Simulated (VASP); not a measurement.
From an unnamed-code input to VASP: Ca₂Ge (strained database structure)

Unnamed-code input

```yaml
crystal:
  lattice:
    - [0.0, 3.7191055315, 3.5853711862]
    - [3.7191055315, 0.0, 3.5853711862]
    - [3.7191055315, 3.7191055315, 0.0]
  atoms:
    - { symbol: Ca, position: [0.75, 0.75, 0.75] }
    - { symbol: Ca, position: [0.25, 0.25, 0.25] }
    - { symbol: Ge, position: [0.0, 0.0, 0.0] }
kpoints:
  mp_grid: { grid: [6, 6, 6] }
  band_path:
    path:
      - [0.0, 0.0, 0.0]
      - [0.5, 0.0, 0.5]
      - [0.625, 0.25, 0.625]
      - [0.375, 0.375, 0.75]
      - [0.5, 0.5, 0.5]
      - [0.5, 0.25, 0.75]
      - [0.0, 0.5, 0.5]
    npoints: 1
hamiltonian:
  xc: pbe
scf:
  occupations: { method: fermi_dirac, width: 0.02 }
  n_extra_bands: 4
output:
  forces: true
  stress: true
  eigenvalues: true
```

Question: Which VASP files do the same job?

Answer: 

INCAR

```
PREC = Accurate
LASPH = .TRUE.
NSW = 0
ISIF = 2
IBRION = -1
ISMEAR = -1
SIGMA = 0.02
NBANDS = 24
NELM = 120
LWAVE = .FALSE.
LCHARG = .FALSE.
LREAL = .FALSE.
EDIFF = 1E-7
ENCUT = 520
GGA = PE
```

KPOINTS

```
KPOINTS created by Atomic Simulation Environment
0
Gamma
6 6 6
0 0 0
```

KPOINTS_OPT

```
special points
7
Reciprocal
0.0000000000 0.0000000000 0.0000000000 1
0.5000000000 0.0000000000 0.5000000000 1
0.6250000000 0.2500000000 0.6250000000 1
0.3750000000 0.3750000000 0.7500000000 1
0.5000000000 0.5000000000 0.5000000000 1
0.5000000000 0.2500000000 0.7500000000 1
0.0000000000 0.5000000000 0.5000000000 1
```

POSCAR

```
Ca Ge
 1.0000000000000000
     0.0000000000000000    3.7191055314999999    3.5853711862000002
     3.7191055314999999    0.0000000000000000    3.5853711862000002
     3.7191055314999999    3.7191055314999999    0.0000000000000000
 Ca  Ge
   2   1
Cartesian
  5.5786582972499996  5.5786582972499996  5.3780567793000014
  1.8595527657499999  1.8595527657499999  1.7926855931000001
  0.0000000000000000  0.0000000000000000  0.0000000000000000
```

VASP ran with the recommended PBE PAW datasets (34 valence electrons in the cell). Other inputs would serve too.

```tsv
	unnamed code	VASP
gap between bands v and c	0.55 eV	0.54 eV
least direct gap	0.55 eV	0.54 eV
pressure	-1.8 GPa	-1.8 GPa
```

The two codes use different PAW datasets and cutoffs. VASP's cell holds 34 valence electrons and the unnamed code's 34. The unnamed code's stress includes a Pulay correction; VASP's doesn't.

The PBE single point behind this (3 atoms in its input) took 95 s of wall time on one MPI rank of Intel Xeon Platinum 8488C. Command: `mpirun -np 1 vasp_std`. The host was shared with other jobs, which can slow a run.
